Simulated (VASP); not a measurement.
# TlBi2 (P6/mmm) in VASP: further runs, part 2 of 2

VASP 6.6.1. Earlier steps stand in the parts before.

## Step 4: Single point, r2SCAN

This run uses another cell than the first one, of 34.32 Å³/atom.

Input file POSCAR:

```
TlBi2
1.0
    5.8479553257      0.0000000000      0.0000000000
   -2.9239771507      5.0644769383      0.0000000000
    0.0000000000      0.0000000000      3.4765629923
Tl Bi
1 2
Direct
    0.0000000000      0.0000000000      0.0000000000
    0.6666666667      0.3333333333      0.5000000000
    0.3333333333      0.6666666667      0.5000000000
```

Input file INCAR.step1:

```
PREC = Accurate ; ENCUT = 520
ISMEAR = -1 ; SIGMA = 0.1
LREAL = F ; LASPH = T
NELM = 80 ; NBANDS = 28
GGA = PE ; ALGO = Normal
EDIFF = 1E-4 ; LWAVE = T
LCHARG = F
```

Input file INCAR.step2:

```
PREC = Accurate ; ENCUT = 520
EDIFF = 1E-6 ; ISMEAR = -1
SIGMA = 0.1 ; LREAL = F
LASPH = T ; NELM = 80
ALGO = Normal ; ISIF = 2
LWAVE = F ; LCHARG = F
METAGGA = R2SCAN ; LMIXTAU = T
NBANDS = 28 ; ISTART = 1
```

Input file KPOINTS:

```
regular mesh
0
Gamma
  7 7 10
```

Potentials or basis: VASP PAW PBE potentials, release 64 (Tl_d, Bi_d).

Started as:

```sh
> cat potpaw_PBE.64/Tl_d/POTCAR potpaw_PBE.64/Bi_d/POTCAR > POTCAR
> cp INCAR.step1 INCAR
> mpirun -np 1 vasp_std > vasp.out
> cp INCAR.step2 INCAR
> mpirun -np 1 vasp_std > vasp.out
```

OUTCAR:

```text
PREC = Accurate
   ENCUT = 520
   EDIFF = 1E-6
   ISMEAR = -1
   LREAL = F
   LASPH = T
   NELM = 80
   ISIF = 2
   METAGGA = R2SCAN
   ISTART = 1

 ion  position               nearest neighbor table
   1  0.000  0.000  0.000-   3 3.80   3 3.80   2 3.80   2 3.80   2 3.80   3 3.80   2 3.80   3 3.80
                             2 3.80   2 3.80   3 3.80   3 3.80
   2  0.667  0.333  0.500-   3 3.38   3 3.38   3 3.38   1 3.80   1 3.80   1 3.80   1 3.80   1 3.80
                             1 3.80
   3  0.333  0.667  0.500-   2 3.38   2 3.38   2 3.38   1 3.80   1 3.80   1 3.80   1 3.80   1 3.80
                             1 3.80

  LATTYP: Found a hexagonal cell.
 ALAT       =     5.8479553257
 C/A-ratio  =     0.5944920573

  Lattice vectors:

 A1 = (   5.8479553257,   0.0000000000,   0.0000000000)
 A2 = (  -2.9239771507,   5.0644769383,   0.0000000000)
 A3 = (   0.0000000000,   0.0000000000,   3.4765629923)

Analysis of symmetry for initial positions (statically):
=====================================================================
 Subroutine PRICEL returns:
 Original cell was already a primitive cell.

 Routine SETGRP: Setting up the symmetry group for a
 hexagonal supercell.
[... 163 lines left out ...]
  ext. energy  EPLUGINS =         0.00000000
  ---------------------------------------------------
  free energy    TOTEN  =      -170.10187476 eV

  energy without entropy =     -170.05571373  energy(sigma->0) =     -170.07879425

 E-fermi :   6.1093     XC(G=0): -10.2654

 val. band max:        6.1072072190   @ k =   0.1429   0.1429   0.0000
 cond. band min:       6.1301608177   @ k =   0.1429   0.0000   0.2000
 fundamental gap:      0.0229535987
 Fermi energy:         6.1093052760

 k-point     1 :       0.0000    0.0000    0.0000
  band No.  band energies     occupation
      1     -17.5033      2.00000
      2     -17.4543      2.00000
      3     -17.4543      2.00000
      4     -17.4154      2.00000
      5     -17.3808      2.00000
      6     -17.3808      2.00000
[... 733 lines left out ...]
     27      10.6450      0.00000
     28      14.3508      0.00000

 [... further k-points ...]
[... 5 lines left out ...]
  --------------------------------------------------------------------------------------
  -------------------------------------------------------------------------------------
  Total       -1.7354389     -1.7354383     -1.3139682     -0.0000002     -0.0000000     -0.0000000
  in kB      -27.0041905    -27.0041805    -20.4459212     -0.0000027     -0.0000000     -0.0000000
  external PRESSURE =     -24.8180974 kB  Pullay stress =       0.0000000 kB

 VOLUME and BASIS-vectors are now :
 -----------------------------------------------------------------------------
  energy-cutoff  :      520.00
  volume of cell :      102.96
      direct lattice vectors                 reciprocal lattice vectors
     5.847955326  0.000000000  0.000000000     0.170999938  0.098726861  0.000000000
    -2.923977151  5.064476938  0.000000000     0.000000000  0.197453757  0.000000000
     0.000000000  0.000000000  3.476562992     0.000000000  0.000000000  0.287640409

 POSITION                                       TOTAL-FORCE (eV/Angst)
 -----------------------------------------------------------------------------------
      0.00000      0.00000      0.00000        -0.000000      0.000000      0.000000
      2.92398      1.68816      1.73828         0.000000     -0.000000      0.000000
      0.00000      3.37632      1.73828        -0.000000      0.000000     -0.000000
 -----------------------------------------------------------------------------------
    total drift:                               -0.000000      0.000000     -0.000000

  FREE ENERGIE OF THE ION-ELECTRON SYSTEM (eV)
  ---------------------------------------------------
  free  energy   TOTEN  =      -170.1018747581 eV

  energy  without entropy=     -170.0557137345  energy(sigma->0) =     -170.07879425
```

OUTCAR.step1:

```text
PREC = Accurate
   ENCUT = 520
   ISMEAR = -1
   LREAL = F
   LASPH = T
[... 972 lines left out ...]
      0.00000      0.00000      0.00000        -0.000000      0.000000      0.000000
      2.92398      1.68816      1.73828        -0.000000      0.000000      0.000000
      0.00000      3.37632      1.73828         0.000000     -0.000000      0.000000
 -----------------------------------------------------------------------------------
    total drift:                               -0.000000      0.000000     -0.000000

  FREE ENERGIE OF THE ION-ELECTRON SYSTEM (eV)
  ---------------------------------------------------
  free  energy   TOTEN  =       -10.0589476635 eV

  energy  without entropy=      -10.0100126357  energy(sigma->0) =      -10.03448015
```

OSZICAR.step1:

```text
N       E                     dE             d eps       ncg     rms          rms(c)
DAV:   1     0.421491088783E+03    0.42149E+03   -0.22313E+04  2688   0.169E+03
DAV:   2     0.268555529333E+02   -0.39464E+03   -0.38695E+03  2712   0.465E+02
DAV:   3    -0.870638051586E+01   -0.35562E+02   -0.34938E+02  3128   0.152E+02
DAV:   4    -0.100194113969E+02   -0.13130E+01   -0.13096E+01  2976   0.297E+01
DAV:   5    -0.100837985765E+02   -0.64387E-01   -0.64383E-01  3780   0.633E+00    0.172E+00
DAV:   6    -0.100612152864E+02    0.22583E-01   -0.60351E-02  3072   0.203E+00    0.123E+00
DAV:   7    -0.100587679090E+02    0.24474E-02   -0.29328E-02  2904   0.142E+00    0.440E-01
DAV:   8    -0.100589215089E+02   -0.15360E-03   -0.34778E-03  2852   0.423E-01    0.503E-02
DAV:   9    -0.100589476635E+02   -0.26155E-04   -0.33360E-04  2564   0.125E-01
   1 F= -.10058948E+02 E0= -.10034480E+02  d E =-.489350E-01
```

Wall time 9.4 min (1 thread of Intel Xeon 8259CL, shared host); peak memory 0.34 GiB.

What came out:

```yaml
Free_energy: -170.1019 eV
Pressure: -2.5 GPa
Band_gap_on_the_k_mesh: zero (an odd number of electrons rules out a gap without spin polarisation)
```

Levels at points of the mesh, in eV from the Fermi level:
```tsv
k point	band 19	band 20	band 21	band 22	band 23	band 24	band 25	band 26
(0.00, 0.00, 0.00)	-3.09	-3.09	-1.63	-1.63	2.18	5.07	6.22	6.22
(0.00, 0.00, 0.50)	-2.35	-1.76	-1.75	-1.75	-0.18	1.44	1.44	2.29
```

Caveat: the PAW data sets were made with another functional, which shifts forces and pressure a little; spin-orbit coupling is left out, which moves the levels of the heavy elements.

## Step 5: Single point, r2SCAN

This run uses another cell than the first one, of 35.12 Å³/atom.

Input file POSCAR:

```
TlBi2
1.0
    5.8929413653      0.0000000000      0.0000000000
   -2.9464701665      5.1034359842      0.0000000000
    0.0000000000      0.0000000000      3.5033068355
Tl Bi
1 2
Direct
    0.0000000000      0.0000000000      0.0000000000
    0.6666666667      0.3333333333      0.5000000000
    0.3333333333      0.6666666667      0.5000000000
```

Input file INCAR.step1:

```
PREC = Accurate
ENCUT = 520
ISMEAR = -1
SIGMA = 0.1
LREAL = F
LASPH = T
NELM = 80
NBANDS = 28
GGA = PE
ALGO = Normal
EDIFF = 1E-4
LWAVE = T
LCHARG = F
```

Input file INCAR.step2:

```
PREC = Accurate
ENCUT = 520
EDIFF = 1E-6
ISMEAR = -1
SIGMA = 0.1
LREAL = F
LASPH = T
NELM = 80
ALGO = Normal
ISIF = 2
LWAVE = F
LCHARG = F
METAGGA = R2SCAN
LMIXTAU = T
NBANDS = 28
ISTART = 1
```

KPOINTS is that of step 4.

Potentials or basis: VASP PAW PBE potentials, release 64 (Tl_d, Bi_d).

Started as:

```sh
> cat potpaw_PBE.64/Tl_d/POTCAR potpaw_PBE.64/Bi_d/POTCAR > POTCAR
> cp INCAR.step1 INCAR
> mpirun -np 1 vasp_std > vasp.out
> cp INCAR.step2 INCAR
> mpirun -np 1 vasp_std > vasp.out
```

OUTCAR:

```text
PREC = Accurate
   ENCUT = 520
   EDIFF = 1E-6
   ISMEAR = -1
   LREAL = F
   LASPH = T
   NELM = 80
   ISIF = 2
   METAGGA = R2SCAN
   ISTART = 1

 ion  position               nearest neighbor table
   1  0.000  0.000  0.000-   3 3.83   3 3.83   2 3.83   2 3.83   2 3.83   3 3.83   2 3.83   3 3.83
                             2 3.83   2 3.83   3 3.83   3 3.83
   2  0.667  0.333  0.500-   3 3.40   3 3.40   3 3.40   1 3.83   1 3.83   1 3.83   1 3.83   1 3.83
                             1 3.83
   3  0.333  0.667  0.500-   2 3.40   2 3.40   2 3.40   1 3.83   1 3.83   1 3.83   1 3.83   1 3.83
                             1 3.83

  LATTYP: Found a hexagonal cell.
 ALAT       =     5.8929413653
 C/A-ratio  =     0.5944920572

  Lattice vectors:

 A1 = (   5.8929413653,   0.0000000000,   0.0000000000)
 A2 = (  -2.9464701665,   5.1034359842,   0.0000000000)
 A3 = (   0.0000000000,   0.0000000000,   3.5033068355)

Analysis of symmetry for initial positions (statically):
=====================================================================
 Subroutine PRICEL returns:
 Original cell was already a primitive cell.

 Routine SETGRP: Setting up the symmetry group for a
 hexagonal supercell.

 Subroutine GETGRP returns: Found 24 space group operations
 (whereof 24 operations were pure point group operations)
 out of a pool of 24 trial point group operations.

The static configuration has the point symmetry D_6h.

Analysis of symmetry for dynamics (positions and initial velocities):
=====================================================================
 Subroutine PRICEL returns:
 Original cell was already a primitive cell.

 Routine SETGRP: Setting up the symmetry group for a
 hexagonal supercell.

 Subroutine GETGRP returns: Found 24 space group operations
 (whereof 24 operations were pure point group operations)
 out of a pool of 24 trial point group operations.

The dynamic configuration has the point symmetry D_6h.

 Subroutine INISYM returns: Found 24 space group operations
 (whereof 24 operations are pure point group operations),
 and found     1 'primitive' translations

----------------------------------------------------------------------------------------

                                     Primitive cell

  volume of cell :     105.3593

  direct lattice vectors                    reciprocal lattice vectors
     5.892941365  0.000000000  0.000000000     0.169694544  0.097973192  0.000000000
    -2.946470167  5.103435984  0.000000000     0.000000000  0.195946418  0.000000000
     0.000000000  0.000000000  3.503306836     0.000000000  0.000000000  0.285444595

  length of vectors
     5.892941365  5.892940292  3.503306836     0.195946382  0.195946418  0.285444595

  position of ions in fractional coordinates (direct lattice)
     0.000000000  0.000000000  0.000000000
     0.666666667  0.333333333  0.500000000
     0.333333333  0.666666667  0.500000000

  ion indices of the primitive-cell ions
   primitive index   ion index
                 1           1
                 2           2
                 3           3

----------------------------------------------------------------------------------------

 KPOINTS: regular mesh

Automatic generation of k-mesh.
 Grid dimensions read from file:
 generate k-points for:    7    7   10

 Generating k-lattice:

  Cartesian coordinates                     Fractional coordinates (reciprocal lattice)
     0.024242078  0.013996170  0.000000000     0.142857143  0.000000000  0.000000000
     0.000000000  0.027992345  0.000000000     0.000000000  0.142857143  0.000000000
     0.000000000  0.000000000  0.028544459     0.000000000  0.000000000  0.100000000

  Length of vectors
     0.027992340  0.027992345  0.028544459

  Shift w.r.t. Gamma in fractional coordinates (k-lattice)
     0.000000000  0.000000000  0.000000000

 Subroutine IBZKPT returns following result:
 ===========================================

 Found     48 irreducible k-points:

 Following reciprocal coordinates:
            Coordinates               Weight
  0.000000  0.000000  0.000000      1.000000
  0.142857 -0.000000  0.000000      6.000000
  0.285714 -0.000000  0.000000      6.000000
  0.428571  0.000000  0.000000      6.000000
  0.142857  0.142857  0.000000      6.000000
  0.285714  0.142857  0.000000     12.000000
[... 16 lines left out ...]
  0.428571  0.142857  0.200000     12.000000
  0.285714  0.285714  0.200000     12.000000
 [... further k-points ...]
   k-points           NKPTS =     48   k-points in BZ     NKDIM =     48   number of bands    NBANDS=     28
   number of dos      NEDOS =    301   number of ions     NIONS =      3
   total plane-waves  NPLWV =  64512
   dimension x,y,z NGX =    48 NGY =   48 NGZ =   28
   dimension x,y,z NGXF=    96 NGYF=   96 NGZF=   56
   ions per type =               1   2
   NGX,Y,Z   is equivalent  to a cutoff of  13.54, 13.54, 13.29 a.u.
   NGXF,Y,Z  is equivalent  to a cutoff of  27.08, 27.08, 26.57 a.u.
 SYSTEM =  unknown system
   PREC   = accura    normal or accurate (medium, high low for compatibility)
   ISTART =      1    job   : 0-new  1-cont  2-samecut
   ICHARG =      0    charge: 1-file 2-atom 10-const
   ISPIN  =      1    spin polarized calculation?
   LNONCOLLINEAR =      F non collinear calculations
   LSORBIT =      F    spin-orbit coupling
   LASPH  =      T    aspherical Exc in radial PAW
   ENCUT  =  520.0 eV  38.22 Ry    6.18 a.u.  10.96 10.96  6.51*2*pi/ulx,y,z
   NELM   =     80;   NELMIN=  2; NELMDL=  0     # of ELM steps
   EDIFF  = 0.1E-05   stopping-criterion for ELM
   LREAL  =      F    real-space projection
   EDIFFG = 0.1E-04   stopping-criterion for IOM
   NSW    =      0    number of steps for IOM
   IBRION =     -1    ionic relax: 0-MD 1-quasi-New 2-CG
   NFREE  =      0    steps in history (QN), initial steepest desc. (CG)
   ISIF   =      2    stress and relaxation
   ISYM   =      2    0-nonsym 1-usesym 2-fastsym
   POTIM  = 0.5000    time-step for ionic-motion
   TEBEG  =    0.0;   TEEND  =   0.0 temperature during run
   PSTRESS=    0.0 pullay stress
   NELECT =      43.0000    total number of electrons
   NUPDOWN=      -1.0000    fix difference up-down
   EMIN   =  10.00;   EMAX   =-10.00  energy-range for DOS
   EFERMI =   0.00;   METHOD = LEGACY
   ISMEAR =    -1;   SIGMA  =   0.10  broadening in eV -4-tet -1-fermi 0-gaus
   EFERMI_NEDOS =   21; number of points for ismear=-14 and -15
   IALGO  =     38    algorithm
   IMIX   =      4    mixing-type and parameters
     AMIX     =   0.40;   BMIX     =  1.00
     AMIX_MAG =   1.60;   BMIX_MAG =  1.00
  volume/ion in A,a.u.               =      35.12       237.00
  Fermi-wavevector in a.u.,A,eV,Ry     =   1.214339  2.294768 20.063417  1.474620
  Thomas-Fermi vector in A             =   2.349762
   LORBIT       =      0    0 simple, 1 ext, 2 COOP (PROOUT), +10 PAW based schemes
   METAGGA = R2SCAN    functional components
   LHFCALC =     F    Hartree Fock is set to
   AEXX    =    0.0000 exact exchange contribution
   IVDW    =     0    specifies the selected vdW correction
   LEPSILON=     F    determine dielectric tensor
   LRPA    =     F    only Hartree local field effects (RPA)
 non-spin polarized calculation
  energy-cutoff  :      520.00
  volume of cell :      105.36
 maximum number of plane-waves:      2855
 NGX is ok and might be reduce to    48
   NGX = 21   NGY = 21   NGZ = 13

 number of electron      43.0000007 magnetization

 Free energy of the ion-electron system (eV)
  ---------------------------------------------------
  ext. energy  EPLUGINS =         0.00000000
  ---------------------------------------------------
  free energy    TOTEN  =      -170.06069724 eV

  energy without entropy =     -170.01439550  energy(sigma->0) =     -170.03754637

 E-fermi :   5.8696     XC(G=0): -10.1475

 val. band max:        5.8415409886   @ k =   0.2857   0.2857   0.3000
 cond. band min:       5.8853655098   @ k =   0.1429   0.1429   0.0000
 fundamental gap:      0.0438245212
 Fermi energy:         5.8695554976

 k-point     1 :       0.0000    0.0000    0.0000
  band No.  band energies     occupation
      1     -17.7213      2.00000
      2     -17.6792      2.00000
      3     -17.6792      2.00000
      4     -17.6394      2.00000
      5     -17.6105      2.00000
      6     -17.6105      2.00000
[... 20 lines left out ...]
     27      12.5744      0.00000
     28      14.0069      0.00000
[... 683 lines left out ...]
 k-point    24 :       0.2857    0.2857    0.2000
  band No.  band energies     occupation
      1     -17.7251      2.00000
      2     -17.6867      2.00000
      3     -17.6771      2.00000
      4     -17.6268      2.00000
      5     -17.6056      2.00000
      6     -17.5964      2.00000
[... 20 lines left out ...]
     27      10.3137      0.00000
     28      14.0367      0.00000

 [... further k-points ...]
[... 5 lines left out ...]
  --------------------------------------------------------------------------------------
  -------------------------------------------------------------------------------------
  Total       -2.2307204     -2.2307196     -1.7720098     -0.0000002      0.0000000     -0.0000000
  in kB      -33.9221018    -33.9220893    -26.9465858     -0.0000034      0.0000000     -0.0000000
  external PRESSURE =     -31.5969256 kB  Pullay stress =       0.0000000 kB

 VOLUME and BASIS-vectors are now :
 -----------------------------------------------------------------------------
  energy-cutoff  :      520.00
  volume of cell :      105.36
      direct lattice vectors                 reciprocal lattice vectors
     5.892941365  0.000000000  0.000000000     0.169694544  0.097973192  0.000000000
    -2.946470167  5.103435984  0.000000000     0.000000000  0.195946418  0.000000000
     0.000000000  0.000000000  3.503306836     0.000000000  0.000000000  0.285444595

 POSITION                                       TOTAL-FORCE (eV/Angst)
 -----------------------------------------------------------------------------------
      0.00000      0.00000      0.00000        -0.000000      0.000000      0.000000
      2.94647      1.70115      1.75165        -0.000000      0.000000      0.000000
      0.00000      3.40229      1.75165         0.000000     -0.000000      0.000000
 -----------------------------------------------------------------------------------
    total drift:                               -0.000000      0.000000     -0.000000

  FREE ENERGIE OF THE ION-ELECTRON SYSTEM (eV)
  ---------------------------------------------------
  free  energy   TOTEN  =      -170.0606972359 eV

  energy  without entropy=     -170.0143955022  energy(sigma->0) =     -170.03754637
```

OUTCAR.step1:

```text
PREC = Accurate
   ENCUT = 520
   ISMEAR = -1
   LREAL = F
   LASPH = T
[... 972 lines left out ...]
      0.00000      0.00000      0.00000         0.000000      0.000000      0.000000
      2.94647      1.70115      1.75165        -0.000000     -0.000000      0.000000
      0.00000      3.40229      1.75165         0.000000      0.000000     -0.000000
 -----------------------------------------------------------------------------------
    total drift:                               -0.000000      0.000000     -0.000000

  FREE ENERGIE OF THE ION-ELECTRON SYSTEM (eV)
  ---------------------------------------------------
  free  energy   TOTEN  =       -10.0280881730 eV

  energy  without entropy=       -9.9788490502  energy(sigma->0) =      -10.00346861
```

Wall time 9.1 min (1 thread of Intel Xeon 8259CL, shared host); peak memory 0.34 GiB.

What came out:

| Quantity | Value |
| --- | --- |
| Free energy | -170.0607 eV |
| Pressure | -3.2 GPa |
| Band gap on the k mesh | zero (an odd number of electrons rules out a gap without spin polarisation) |

Stress tensor (GPa, compression positive):
```
-3.39  0.00  0.00
 0.00 -3.39  0.00
 0.00  0.00 -2.69
```

Caveat: the cell stands under tension; the PAW data sets were made with another functional, which shifts forces and pressure a little; spin-orbit coupling is left out, which moves the levels of the heavy elements.

## Step 6: Summary

```csv
cell,gap on the mesh (eV),pressure (GPa)
"a = 5.756, b = 5.756, c = 3.422 Å, angles 90.0, 90.0, 120.0°, 3 atoms",none,-0.8
"a = 5.802, b = 5.802, c = 3.449 Å, angles 90.0, 90.0, 120.0°, 3 atoms",none,-1.7
"a = 5.848, b = 5.848, c = 3.477 Å, angles 90.0, 90.0, 120.0°, 3 atoms",none,-2.5
"a = 5.893, b = 5.893, c = 3.503 Å, angles 90.0, 90.0, 120.0°, 3 atoms",none,-3.2
```

Alike in all rows: task single point; level r2SCAN; potentials or basis VASP PAW PBE potentials, release 64 (Tl_d, Bi_d); no spin polarisation; k mesh 7 × 7 × 10; cutoff (eV) 520; smearing fermi-dirac 0.1 eV.

Caveats: the PAW data sets were made with another functional, which shifts forces and pressure a little; spin-orbit coupling is left out, which moves the levels of the heavy elements; the cell stands under tension (at least some runs).

Total energies depend on the potentials used, so only differences within one code and one set of settings carry meaning.

The gap in the log of VASP goes by the Fermi energy; the results here count the filled bands.